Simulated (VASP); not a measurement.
# ZnFe (P4/mmm) in VASP: a series of runs

Runs on ZnFe. Level: r2SCAN. Tasks: single point.

Program: VASP 6.6.1. These are calculated values, not measurements. Logs are shortened: lines on timing, memory, paths and dates and some standing lists are left out, and cuts for length are marked.

## Step 1: The cell of the first run

Symmetry: P4/mmm, No. 123, tetragonal system. The conventional cell has a = 2.408 Å, b = 2.408 Å, c = 3.666 Å, α = 90.00°, β = 90.00°, γ = 90.00°. Within 3.2 Å of Zn (site symmetry 4/mmm) lie 4 Zn at 2.41 Å and 8 Fe at 2.50 Å. Within 3.2 Å of Fe (site symmetry 4/mmm) lie 4 Fe at 2.41 Å and 8 Zn at 2.50 Å.

## Step 2: Single point, r2SCAN, collinear spin, ferromagnetic start (volume scaled by 0.85)

Contents of POSCAR:

```
ZnFe
1.0
    2.4075789883      0.0000000000      0.0000000000
    0.0000000000      2.4075789883      0.0000000000
    0.0000000000      0.0000000000      3.6660714375
Zn Fe
1 1
Direct
    0.5000000000      0.5000000000      0.5000000000
    0.0000000000      0.0000000000      0.0000000000
```

Contents of INCAR.step1:

```
PREC = Accurate ; ENCUT = 520
ISMEAR = -1 ; SIGMA = 0.08
LREAL = F ; LASPH = T
NELM = 150 ; ISPIN = 2
MAGMOM = 0 3 ; LMAXMIX = 4
NBANDS = 21 ; GGA = PE
ALGO = Normal ; EDIFF = 1E-4
LWAVE = T ; LCHARG = F
```

Contents of INCAR.step2:

```
PREC = Accurate ; ENCUT = 520
EDIFF = 1E-7 ; ISMEAR = -1
SIGMA = 0.08 ; LREAL = F
LASPH = T ; NELM = 150
ALGO = Normal ; ISIF = 2
LWAVE = F ; LCHARG = F
ISPIN = 2 ; MAGMOM = 0 3
LORBIT = 11 ; LMAXMIX = 4
METAGGA = R2SCAN ; LMIXTAU = T
NBANDS = 21 ; ISTART = 1
```

Contents of KPOINTS:

```
Automatic mesh
0
Gamma
  11 11 8
```

Potentials or basis: VASP PAW PBE potentials, release 64 (Zn, Fe).

Started as:

```console
cat potpaw_PBE.64/Zn/POTCAR potpaw_PBE.64/Fe/POTCAR > POTCAR
cp INCAR.step1 INCAR
mpirun -np 1 vasp_std > vasp.out
cp INCAR.step2 INCAR
mpirun -np 1 vasp_std > vasp.out
```

OUTCAR:

```text
PREC = Accurate
   ENCUT = 520
   EDIFF = 1E-7
   ISMEAR = -1
   LREAL = F
   LASPH = T
   NELM = 150
   ISIF = 2
   ISPIN = 2
   LORBIT = 11
   METAGGA = R2SCAN
   ISTART = 1

 ion  position               nearest neighbor table
   1  0.500  0.500  0.500-   2 2.50   2 2.50   2 2.50   2 2.50   2 2.50   2 2.50   2 2.50   2 2.50

   2  0.000  0.000  0.000-   1 2.50   1 2.50   1 2.50   1 2.50   1 2.50   1 2.50   1 2.50   1 2.50

  LATTYP: Found a simple tetragonal cell.
 ALAT       =     2.4075789883
 C/A-ratio  =     1.5227211466

  Lattice vectors:

 A1 = (   2.4075789883,   0.0000000000,   0.0000000000)
 A2 = (   0.0000000000,   2.4075789883,   0.0000000000)
 A3 = (   0.0000000000,   0.0000000000,   3.6660714375)

Analysis of symmetry for initial positions (statically):
=====================================================================
 Subroutine PRICEL returns:
 Original cell was already a primitive cell.

 Routine SETGRP: Setting up the symmetry group for a
 simple tetragonal supercell.

 Subroutine GETGRP returns: Found 16 space group operations
 (whereof 16 operations were pure point group operations)
 out of a pool of 16 trial point group operations.

The static configuration has the point symmetry D_4h.

Analysis of symmetry for dynamics (positions and initial velocities):
=====================================================================
 Subroutine PRICEL returns:
 Original cell was already a primitive cell.

 Routine SETGRP: Setting up the symmetry group for a
 simple tetragonal supercell.

 Subroutine GETGRP returns: Found 16 space group operations
 (whereof 16 operations were pure point group operations)
 out of a pool of 16 trial point group operations.

The dynamic configuration has the point symmetry D_4h.

Analysis of structural, dynamic, and magnetic symmetry:
=====================================================================
 Subroutine PRICEL returns:
 Original cell was already a primitive cell.

 Routine SETGRP: Setting up the symmetry group for a
 simple tetragonal supercell.

 Subroutine GETGRP returns: Found 16 space group operations
 (whereof 16 operations were pure point group operations)
 out of a pool of 16 trial point group operations.

[... 110 lines left out ...]
   PSTRESS=    0.0 pullay stress
   NELECT =      20.0000    total number of electrons
   NUPDOWN=      -1.0000    fix difference up-down
   EMIN   =  10.00;   EMAX   =-10.00  energy-range for DOS
   EFERMI =   0.00;   METHOD = LEGACY
   ISMEAR =    -1;   SIGMA  =   0.08  broadening in eV -4-tet -1-fermi 0-gaus
   EFERMI_NEDOS =   21; number of points for ismear=-14 and -15
   IALGO  =     38    algorithm
   IMIX   =      4    mixing-type and parameters
     AMIX     =   0.40;   BMIX     =  1.00
     AMIX_MAG =   1.60;   BMIX_MAG =  1.00
  volume/ion in A,a.u.               =      10.63        71.70
  Fermi-wavevector in a.u.,A,eV,Ry     =   1.604344  3.031771 35.020303  2.573920
  Thomas-Fermi vector in A             =   2.700864
   LORBIT       =     11    0 simple, 1 ext, 2 COOP (PROOUT), +10 PAW based schemes
   METAGGA = R2SCAN    functional components
   LHFCALC =     F    Hartree Fock is set to
   AEXX    =    0.0000 exact exchange contribution
   IVDW    =     0    specifies the selected vdW correction
   LEPSILON=     F    determine dielectric tensor
   LRPA    =     F    only Hartree local field effects (RPA)
 spin polarized calculation
  energy-cutoff  :      520.00
  volume of cell :       21.25
 maximum number of plane-waves:       585
 NGX is ok and might be reduce to    18
   NGX =  9   NGY =  9   NGZ = 13

 number of electron      20.0000035 magnetization       2.3112983

 Free energy of the ion-electron system (eV)
  ---------------------------------------------------
  ext. energy  EPLUGINS =         0.00000000
  ---------------------------------------------------
  free energy    TOTEN  =       -22.94350621 eV

  energy without entropy =      -22.92849928  energy(sigma->0) =      -22.93600275

 E-fermi :   6.0752     XC(G=0): -14.8115

 val. band max:        6.0730404594   @ k =   0.4545   0.2727   0.5000
 cond. band min:       6.0773249203   @ k =   0.0909   0.0909   0.1250
 fundamental gap:      0.0042844609
 Fermi energy:         6.0752242820

 spin component 1

 k-point     1 :       0.0000    0.0000    0.0000
  band No.  band energies     occupation
      1      -5.6751      1.00000
      2      -3.1094      1.00000
      3      -2.9182      1.00000
      4      -1.6354      1.00000
      5      -1.6354      1.00000
      6      -1.2568      1.00000
[... 565 lines left out ...]
     20      33.1117      0.00000
     21      35.4200      0.00000

 [... further k-points ...]

 spin component 2

 k-point     1 :       0.0000    0.0000    0.0000
  band No.  band energies     occupation
      1      -5.9428      1.00000
      2      -3.1410      1.00000
      3      -2.9398      1.00000
      4      -1.5385      1.00000
      5      -1.5385      1.00000
      6      -1.2092      1.00000
[... 565 lines left out ...]
     20      33.9793      0.00000
     21      35.7884      0.00000

 [... further k-points ...]
[... 5 lines left out ...]
  --------------------------------------------------------------------------------------
  -------------------------------------------------------------------------------------
  Total        4.7104382      4.7104382      4.3477947      0.0000000      0.0000000      0.0000000
  in kB      355.1484156    355.1484156    327.8065251      0.0000000      0.0000000      0.0000000
  external PRESSURE =     346.0344521 kB  Pullay stress =       0.0000000 kB

 VOLUME and BASIS-vectors are now :
 -----------------------------------------------------------------------------
  energy-cutoff  :      520.00
  volume of cell :       21.25
      direct lattice vectors                 reciprocal lattice vectors
     2.407578988  0.000000000  0.000000000     0.415355012  0.000000000  0.000000000
     0.000000000  2.407578988  0.000000000     0.000000000  0.415355012  0.000000000
     0.000000000  0.000000000  3.666071437     0.000000000  0.000000000  0.272771553

 POSITION                                       TOTAL-FORCE (eV/Angst)
 -----------------------------------------------------------------------------------
      1.20379      1.20379      1.83304         0.000000      0.000000      0.000000
      0.00000      0.00000      0.00000         0.000000      0.000000      0.000000
 -----------------------------------------------------------------------------------
    total drift:                                0.000000     -0.000000     -0.000000

  FREE ENERGIE OF THE ION-ELECTRON SYSTEM (eV)
  ---------------------------------------------------
  free  energy   TOTEN  =       -22.9435062137 eV

  energy  without entropy=      -22.9284992818  energy(sigma->0) =      -22.93600275

 total charge

# of ion       s       p       d       tot
------------------------------------------
    1        0.679   0.774   9.768  11.222
    2        0.484   0.611   6.339   7.434
--------------------------------------------------
tot          1.164   1.384  16.107  18.656

 magnetization (x)

# of ion       s       p       d       tot
------------------------------------------
    1       -0.025  -0.096   0.023  -0.098
    2        0.020  -0.012   2.436   2.444
--------------------------------------------------
tot         -0.004  -0.109   2.458   2.346
```

OUTCAR.step1:

```text
PREC = Accurate
   ENCUT = 520
   ISMEAR = -1
   LREAL = F
   LASPH = T
   NELM = 150
[... 1394 lines left out ...]
 -----------------------------------------------------------------------------------
      1.20379      1.20379      1.83304         0.000000      0.000000      0.000000
      0.00000      0.00000      0.00000         0.000000      0.000000      0.000000
 -----------------------------------------------------------------------------------
    total drift:                                0.000000     -0.000000     -0.000000

  FREE ENERGIE OF THE ION-ELECTRON SYSTEM (eV)
  ---------------------------------------------------
  free  energy   TOTEN  =        -8.9662288541 eV

  energy  without entropy=       -8.9447305060  energy(sigma->0) =       -8.95547968
```

OSZICAR.step1:

```text
N       E                     dE             d eps       ncg     rms          rms(c)
DAV:   1     0.984479971867E+02    0.98448E+02   -0.91302E+03  9945   0.144E+03
DAV:   2    -0.437625151479E+01   -0.10282E+03   -0.94948E+02  8958   0.256E+02
DAV:   3    -0.989278111231E+01   -0.55165E+01   -0.54291E+01 10033   0.633E+01
DAV:   4    -0.992887168178E+01   -0.36091E-01   -0.36080E-01  9727   0.494E+00
DAV:   5    -0.992909287175E+01   -0.22119E-03   -0.22119E-03  9951   0.384E-01    0.136E+01
DAV:   6    -0.951313186441E+01    0.41596E+00   -0.64558E+00 10020   0.392E+01    0.780E+00
DAV:   7    -0.906533020807E+01    0.44780E+00   -0.27344E+00 11182   0.333E+01    0.582E+00
DAV:   8    -0.897834883040E+01    0.86981E-01   -0.16434E-01 12580   0.710E+00    0.221E+00
DAV:   9    -0.896718256753E+01    0.11166E-01   -0.21430E-02 12578   0.187E+00    0.610E-01
DAV:  10    -0.896639680365E+01    0.78576E-03   -0.87712E-04 11335   0.698E-01    0.140E-01
DAV:  11    -0.896622882301E+01    0.16798E-03   -0.15018E-04  7789   0.124E-01    0.453E-02
DAV:  12    -0.896622885415E+01   -0.31142E-07   -0.42389E-05  5089   0.630E-02
   1 F= -.89662289E+01 E0= -.89554797E+01  d E =-.214983E-01  mag=     2.0885
```

Wall time 2.6 min (1 thread of Intel Xeon 6975P-C (Granite Rapids), shared host); peak memory 0.19 GiB.

What came out:

```
Free energy                                           : -22.9435 eV
Pressure                                              : 34.6 GPa
Net moment                                            : 2.31 μB per cell
Site moments                                          : Zn -0.10; Fe +2.44 μB
Valence electrons inside the program's atomic spheres : Zn 11.22; Fe 7.43
```

Caveat: the PAW data sets were made with another functional, which shifts forces and pressure a little.

(Continued in part 2 of 2.)
